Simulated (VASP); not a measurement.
# CaMg (Pmma) in VASP: a series of runs

Runs on CaMg. Level: r2SCAN. Tasks: single point.

All numbers are computed with VASP 6.6.1; they aren't measurements. Logs are shortened: lines on timing, memory, paths and dates and some standing lists are left out, and cuts for length are marked.

### 1 The cell of the first run

It takes space group Pmma (No. 51, orthorhombic). Conventional cell: a = 5.631 Å, b = 3.951 Å, c = 5.630 Å, α = 90.00°, β = 90.00°, γ = 90.00°. Within 4.5 Å of Ca (site symmetry mm2) lie 8 Mg at 3.44 Å and 6 Ca at 3.95 to 3.98 Å. Mg (site symmetry mm2) has 8 Ca at 3.44 Å and 6 Mg at 3.95 to 3.99 Å within 4.5 Å.

### 2 Single point, r2SCAN

POSCAR reads:

```
CaMg
1.0
    5.6309562500      0.0000000000      0.0000000000
    0.0000000000      3.9513114594      0.0000000000
    0.0000000000      0.0000000000      5.6303068093
Ca Mg
2 2
Direct
    0.7500000000      0.5000000000      0.7495582152
    0.2500000000      0.5000000000      0.2504417848
    0.7500000000      0.0000000000      0.2493212251
    0.2500000000      0.0000000000      0.7506787749
```

INCAR.step1 reads:

```
SYSTEM = CaMg
PREC = Accurate
ENCUT = 520
ISMEAR = 0
SIGMA = 0.1
LREAL = .False.
LASPH = .True.
NELM = 60
NBANDS = 20
GGA = PE
ALGO = Normal
EDIFF = 1E-4
LWAVE = .True.
LCHARG = .False.
```

INCAR.step2 reads:

```
SYSTEM = CaMg
PREC = Accurate
ENCUT = 520
EDIFF = 1E-7
ISMEAR = 0
SIGMA = 0.1
LREAL = .False.
LASPH = .True.
NELM = 60
ALGO = Normal
ISIF = 2
LWAVE = .False.
LCHARG = .True.
METAGGA = R2SCAN
LMIXTAU = .True.
LELF = .True.
LVHAR = .True.
NBANDS = 20
ISTART = 1
```

KPOINTS reads:

```
regular mesh
0
Gamma
  8 12 8
  0 0 0
```

Potentials or basis: VASP PAW PBE potentials, release 64 (Ca_sv, Mg).

Launch:

```bash
$ cat potpaw_PBE.64/Ca_sv/POTCAR potpaw_PBE.64/Mg/POTCAR > POTCAR
$ cp INCAR.step1 INCAR
$ mpirun -np 1 vasp_std > vasp.out
$ cp INCAR.step2 INCAR
$ mpirun -np 1 vasp_std > vasp.out
```

OUTCAR:

```text
SYSTEM = CaMg
   PREC = Accurate
   ENCUT = 520
   EDIFF = 1E-7
   ISMEAR = 0
   LREAL = .False.
   LASPH = .True.
   NELM = 60
   ISIF = 2
   METAGGA = R2SCAN
   ISTART = 1

 ion  position               nearest neighbor table
   1  0.750  0.500  0.750-
   2  0.250  0.500  0.250-
   3  0.750  0.000  0.249-
   4  0.250  0.000  0.751-

  LATTYP: Found a simple orthorhombic cell.
 ALAT       =     3.9513114594
 B/A-ratio  =     1.4249210337
 C/A-ratio  =     1.4250853945

  Lattice vectors:

 A1 = (   0.0000000000,   3.9513114594,   0.0000000000)
 A2 = (   0.0000000000,   0.0000000000,   5.6303068093)
 A3 = (   5.6309562500,   0.0000000000,   0.0000000000)

Analysis of symmetry for initial positions (statically):
=====================================================================
 Subroutine PRICEL returns:
 Original cell was already a primitive cell.

 Routine SETGRP: Setting up the symmetry group for a
 simple orthorhombic supercell.

 Subroutine GETGRP returns: Found  8 space group operations
 (whereof  4 operations were pure point group operations)
 out of a pool of  8 trial point group operations.

The static configuration has the point symmetry C_2h.
 The point group associated with its full space group is D_2h.

Analysis of symmetry for dynamics (positions and initial velocities):
=====================================================================
 Subroutine PRICEL returns:
 Original cell was already a primitive cell.

 Routine SETGRP: Setting up the symmetry group for a
 simple orthorhombic supercell.

 Subroutine GETGRP returns: Found  8 space group operations
 (whereof  4 operations were pure point group operations)
 out of a pool of  8 trial point group operations.

The dynamic configuration has the point symmetry C_2h.
 The point group associated with its full space group is D_2h.

 Subroutine INISYM returns: Found  8 space group operations
 (whereof  4 operations are pure point group operations),
 and found     1 'primitive' translations

----------------------------------------------------------------------------------------

                                     Primitive cell

  volume of cell :     125.2724

  direct lattice vectors                    reciprocal lattice vectors
     5.630956250  0.000000000  0.000000000     0.177589730  0.000000000  0.000000000
     0.000000000  3.951311459  0.000000000     0.000000000  0.253080530  0.000000000
     0.000000000  0.000000000  5.630306809     0.000000000  0.000000000  0.177610214

  length of vectors
     5.630956250  3.951311459  5.630306809     0.177589730  0.253080530  0.177610214

  position of ions in fractional coordinates (direct lattice)
     0.750000000  0.500000000  0.749558215
     0.250000000  0.500000000  0.250441785
     0.750000000  0.000000000  0.249321225
     0.250000000  0.000000000  0.750678775

  ion indices of the primitive-cell ions
   primitive index   ion index
                 1           1
                 2           2
                 3           3
                 4           4

----------------------------------------------------------------------------------------

 KPOINTS: regular mesh

Automatic generation of k-mesh.
 Grid dimensions read from file:
 generate k-points for:    8   12    8

 Generating k-lattice:

  Cartesian coordinates                     Fractional coordinates (reciprocal lattice)
     0.022198716  0.000000000  0.000000000     0.125000000  0.000000000  0.000000000
     0.000000000  0.021090044  0.000000000     0.000000000  0.083333333  0.000000000
     0.000000000  0.000000000  0.022201277     0.000000000  0.000000000  0.125000000

  Length of vectors
     0.022198716  0.021090044  0.022201277

  Shift w.r.t. Gamma in fractional coordinates (k-lattice)
     0.000000000  0.000000000  0.000000000

 Subroutine IBZKPT returns following result:
 ===========================================

 Found    175 irreducible k-points:

 Following reciprocal coordinates:
            Coordinates               Weight
  0.000000  0.000000  0.000000      1.000000
  0.125000  0.000000  0.000000      2.000000
  0.250000  0.000000  0.000000      2.000000
  0.375000  0.000000  0.000000      2.000000
  0.500000  0.000000  0.000000      1.000000
  0.000000  0.083333  0.000000      2.000000
[... 16 lines left out ...]
  0.250000  0.333333  0.000000      4.000000
  0.375000  0.333333  0.000000      4.000000
 [... further k-points ...]
   k-points           NKPTS =    175   k-points in BZ     NKDIM =    175   number of bands    NBANDS=     20
   number of dos      NEDOS =    301   number of ions     NIONS =      4
   total plane-waves  NPLWV =  52920
   dimension x,y,z NGX =    42 NGY =   30 NGZ =   42
   dimension x,y,z NGXF=    84 NGYF=   60 NGZF=   84
   ions per type =               2   2
   NGX,Y,Z   is equivalent  to a cutoff of  12.40, 12.62, 12.40 a.u.
   NGXF,Y,Z  is equivalent  to a cutoff of  24.80, 25.24, 24.80 a.u.
 SYSTEM =  CaMg
   PREC   = accura    normal or accurate (medium, high low for compatibility)
   ISTART =      1    job   : 0-new  1-cont  2-samecut
   ICHARG =      0    charge: 1-file 2-atom 10-const
   ISPIN  =      1    spin polarized calculation?
   LNONCOLLINEAR =      F non collinear calculations
   LSORBIT =      F    spin-orbit coupling
   LASPH  =      T    aspherical Exc in radial PAW
   ENCUT  =  520.0 eV  38.22 Ry    6.18 a.u.  10.47  7.35 10.47*2*pi/ulx,y,z
   NELM   =     60;   NELMIN=  2; NELMDL=  0     # of ELM steps
   EDIFF  = 0.1E-06   stopping-criterion for ELM
   LREAL  =      F    real-space projection
   EDIFFG = 0.1E-05   stopping-criterion for IOM
   NSW    =      0    number of steps for IOM
   IBRION =     -1    ionic relax: 0-MD 1-quasi-New 2-CG
   NFREE  =      0    steps in history (QN), initial steepest desc. (CG)
   ISIF   =      2    stress and relaxation
   ISYM   =      2    0-nonsym 1-usesym 2-fastsym
   POTIM  = 0.5000    time-step for ionic-motion
   TEBEG  =    0.0;   TEEND  =   0.0 temperature during run
   PSTRESS=    0.0 pullay stress
   NELECT =      24.0000    total number of electrons
   NUPDOWN=      -1.0000    fix difference up-down
   EMIN   =  10.00;   EMAX   =-10.00  energy-range for DOS
   EFERMI =   0.00;   METHOD = LEGACY
   ISMEAR =     0;   SIGMA  =   0.10  broadening in eV -4-tet -1-fermi 0-gaus
   EFERMI_NEDOS =   21; number of points for ismear=-14 and -15
   IALGO  =     38    algorithm
   IMIX   =      4    mixing-type and parameters
     AMIX     =   0.40;   BMIX     =  1.00
     AMIX_MAG =   1.60;   BMIX_MAG =  1.00
  volume/ion in A,a.u.               =      31.32       211.35
  Fermi-wavevector in a.u.,A,eV,Ry     =   0.943757  1.783442 12.118394  0.890677
  Thomas-Fermi vector in A             =   2.071495
   LORBIT       =      0    0 simple, 1 ext, 2 COOP (PROOUT), +10 PAW based schemes
   METAGGA = R2SCAN    functional components
   LHFCALC =     F    Hartree Fock is set to
   AEXX    =    0.0000 exact exchange contribution
   IVDW    =     0    specifies the selected vdW correction
   LEPSILON=     F    determine dielectric tensor
   LRPA    =     F    only Hartree local field effects (RPA)
 non-spin polarized calculation
 Gauss-broadening in eV      SIGMA  =   0.10
  energy-cutoff  :      520.00
  volume of cell :      125.27
 maximum number of plane-waves:      3419
 NGX is ok and might be reduce to    42
   NGX = 21   NGY = 15   NGZ = 21

 number of electron      23.9999992 magnetization

 Free energy of the ion-electron system (eV)
  ---------------------------------------------------
  ext. energy  EPLUGINS =         0.00000000
  ---------------------------------------------------
  free energy    TOTEN  =       -22.67668179 eV

  energy without entropy =      -22.66092823  energy(sigma->0) =      -22.66880501

 E-fermi :   2.1564     XC(G=0):  -8.6561

 val. band max:        2.1388710889   @ k =   0.2500   0.5000   0.0000
 cond. band min:       2.1664613424   @ k =   0.0000   0.1667   0.3750
 fundamental gap:      0.0275902535
 Fermi energy:         2.1564019942

 k-point     1 :       0.0000    0.0000    0.0000
  band No.  band energies     occupation
      1     -41.1012      2.00000
      2     -41.0934      2.00000
      3     -21.2569      2.00000
      4     -21.2569      2.00000
      5     -21.1957      2.00000
      6     -21.1957      2.00000
[... 12 lines left out ...]
     19       6.4016      0.00000
     20       6.4290      0.00000

 k-point     2 :       0.1250    0.0000    0.0000
  band No.  band energies     occupation
      1     -41.1009      2.00000
      2     -41.0937      2.00000
      3     -21.2548      2.00000
      4     -21.2546      2.00000
      5     -21.1983      2.00000
      6     -21.1981      2.00000
[... 12 lines left out ...]
     19       6.0149      0.00000
     20       6.3857      0.00000

 k-point     3 :       0.2500    0.0000    0.0000
  band No.  band energies     occupation
      1     -41.1001      2.00000
      2     -41.0945      2.00000
      3     -21.2488      2.00000
      4     -21.2479      2.00000
      5     -21.2056      2.00000
      6     -21.2047      2.00000
[... 12 lines left out ...]
     19       5.6684      0.00000
     20       6.2644      0.00000

 k-point     4 :       0.3750    0.0000    0.0000
  band No.  band energies     occupation
      1     -41.0988      2.00000
      2     -41.0958      2.00000
      3     -21.2395      2.00000
      4     -21.2380      2.00000
      5     -21.2162      2.00000
      6     -21.2146      2.00000
[... 429 lines left out ...]
 k-point    23 :       0.2500    0.3333    0.0000
  band No.  band energies     occupation
      1     -41.0968      2.00000
      2     -41.0914      2.00000
      3     -21.2498      2.00000
      4     -21.2422      2.00000
      5     -21.2414      2.00000
      6     -21.2380      2.00000
[... 12 lines left out ...]
     19       4.9348      0.00000
     20       5.9252      0.00000

 k-point    24 :       0.3750    0.3333    0.0000
  band No.  band energies     occupation
      1     -41.0956      2.00000
      2     -41.0926      2.00000
      3     -21.2470      2.00000
      4     -21.2408      2.00000
      5     -21.2329      2.00000
      6     -21.2318      2.00000
[... 12 lines left out ...]
     19       4.8891      0.00000
     20       5.4367      0.00000

 [... further k-points ...]

------------------------ aborting loop because EDIFF is reached ----------------------------------------

  FORCE on cell =-STRESS in cart. coord.  units (eV):
  Direction    XX          YY          ZZ          XY          YZ          ZX
  --------------------------------------------------------------------------------------
  -------------------------------------------------------------------------------------
  Total        0.0010466      0.0136502      0.0065300      0.0000000      0.0000000      0.0000000
  in kB        0.0133857      0.1745796      0.0835163      0.0000000      0.0000000      0.0000000
  external PRESSURE =       0.0904939 kB  Pullay stress =       0.0000000 kB

 VOLUME and BASIS-vectors are now :
 -----------------------------------------------------------------------------
  energy-cutoff  :      520.00
  volume of cell :      125.27
      direct lattice vectors                 reciprocal lattice vectors
     5.630956250  0.000000000  0.000000000     0.177589730  0.000000000  0.000000000
     0.000000000  3.951311459  0.000000000     0.000000000  0.253080530  0.000000000
     0.000000000  0.000000000  5.630306809     0.000000000  0.000000000  0.177610214

 POSITION                                       TOTAL-FORCE (eV/Angst)
 -----------------------------------------------------------------------------------
      4.22322      1.97566      4.22024         0.000000      0.000000      0.000688
      1.40774      1.97566      1.41006        -0.000000      0.000000     -0.000688
      4.22322      0.00000      1.40375        -0.000000      0.000000      0.000990
      1.40774      0.00000      4.22655        -0.000000      0.000000     -0.000990
 -----------------------------------------------------------------------------------
    total drift:                                0.000000      0.000000     -0.000000

  FREE ENERGIE OF THE ION-ELECTRON SYSTEM (eV)
  ---------------------------------------------------
  free  energy   TOTEN  =       -22.6766817914 eV

  energy  without entropy=      -22.6609282262  energy(sigma->0) =      -22.66880501
```

Run time: 45 min. Hardware: 1 thread of Intel Xeon 8259CL, shared host; peak memory 0.55 GiB.

Results:

```yaml
Free_energy: -22.6767 eV
Pressure: 0.0 GPa
Band_gap_on_the_k_mesh: zero (bands 12 and 13 overlap by 0.86 eV)
```

Levels at points of the mesh, in eV from the Fermi level:
```tsv
k point	band 9	band 10	band 11	band 12	band 13	band 14	band 15	band 16
(0.00, 0.00, 0.00)	-5.43	-1.90	-0.44	-0.44	0.48	1.21	1.24	3.26
(0.50, 0.00, 0.00)	-4.13	-4.13	0.20	0.20	0.33	0.33	2.48	2.48
(0.00, 0.50, 0.00)	-3.09	-2.53	-0.28	-0.28	-0.27	1.71	2.10	2.58
(0.50, 0.50, 0.00)	-2.21	-2.21	-1.27	-1.27	0.74	0.74	2.28	2.28
(0.00, 0.00, 0.50)	-4.13	-4.12	0.19	0.20	0.33	0.33	2.48	2.48
(0.50, 0.00, 0.50)	-3.13	-3.13	-2.56	-2.56	2.08	2.08	2.58	2.58
(0.00, 0.50, 0.50)	-2.21	-2.21	-1.27	-1.26	0.74	0.74	2.28	2.29
(0.50, 0.50, 0.50)	-1.86	-1.86	-0.41	-0.41	-0.40	-0.40	0.51	0.51
```

Caveat: the PAW data sets were made with another functional, which shifts forces and pressure a little.

### 3 Single point, r2SCAN (32.26 Å³/atom)

This run uses another cell than the first one, of 32.26 Å³/atom.

POSCAR reads:

```
CaMg
1.0
    5.6867119181      0.0000000000      0.0000000000
    0.0000000000      3.9904358995      0.0000000000
    0.0000000000      0.0000000000      5.6860560470
Ca Mg
2 2
Direct
    0.7500000000      0.5000000000      0.7495582152
    0.2500000000      0.5000000000      0.2504417848
    0.7500000000      0.0000000000      0.2493212251
    0.2500000000      0.0000000000      0.7506787749
```

INCAR.step1 reads:

```
SYSTEM = CaMg
PREC = Accurate ; ENCUT = 520
ISMEAR = 0 ; SIGMA = 0.1
LREAL = .False. ; LASPH = .True.
NELM = 60 ; NBANDS = 20
GGA = PE ; ALGO = Normal
EDIFF = 1E-4 ; LWAVE = .True.
LCHARG = .False.
```

INCAR.step2 reads:

```
SYSTEM = CaMg
PREC = Accurate ; ENCUT = 520
EDIFF = 1E-6 ; ISMEAR = 0
SIGMA = 0.1 ; LREAL = .False.
LASPH = .True. ; NELM = 60
ALGO = Normal ; ISIF = 2
LWAVE = .False. ; LCHARG = .False.
METAGGA = R2SCAN ; LMIXTAU = .True.
NBANDS = 20 ; ISTART = 1
```

KPOINTS is that of step 2.

Potentials or basis: VASP PAW PBE potentials, release 64 (Ca_sv, Mg).

Launch:

```bash
$ cat potpaw_PBE.64/Ca_sv/POTCAR potpaw_PBE.64/Mg/POTCAR > POTCAR
$ cp INCAR.step1 INCAR
$ mpirun -np 1 vasp_std > vasp.out
$ cp INCAR.step2 INCAR
$ mpirun -np 1 vasp_std > vasp.out
```

Wall time 26 min (1 thread of Intel Xeon 8259CL, shared host); peak memory 0.55 GiB.

The run converged. Its results:

```yaml
Free_energy: -22.6688 eV
Pressure: -0.7 GPa
Band_gap_on_the_k_mesh: zero (bands 12 and 13 overlap by 0.87 eV)
```

Levels at points of the mesh, in eV from the Fermi level:
```tsv
k point	band 9	band 10	band 11	band 12	band 13	band 14	band 15	band 16
(0.00, 0.00, 0.00)	-5.36	-1.88	-0.45	-0.45	0.46	1.23	1.25	3.21
(0.50, 0.00, 0.00)	-4.08	-4.08	0.19	0.19	0.32	0.32	2.44	2.44
(0.00, 0.50, 0.00)	-3.08	-2.50	-0.25	-0.25	-0.25	1.59	2.08	2.54
(0.50, 0.50, 0.00)	-2.20	-2.20	-1.26	-1.26	0.75	0.75	2.25	2.25
(0.00, 0.00, 0.50)	-4.09	-4.08	0.19	0.20	0.32	0.32	2.44	2.45
(0.50, 0.00, 0.50)	-3.12	-3.12	-2.52	-2.52	2.06	2.06	2.54	2.54
(0.00, 0.50, 0.50)	-2.20	-2.19	-1.26	-1.26	0.75	0.75	2.24	2.25
(0.50, 0.50, 0.50)	-1.84	-1.84	-0.43	-0.43	-0.41	-0.41	0.49	0.49
```

Caveat: the PAW data sets were made with another functional, which shifts forces and pressure a little.

The gap in the log of VASP goes by the Fermi energy; the results here count the filled bands.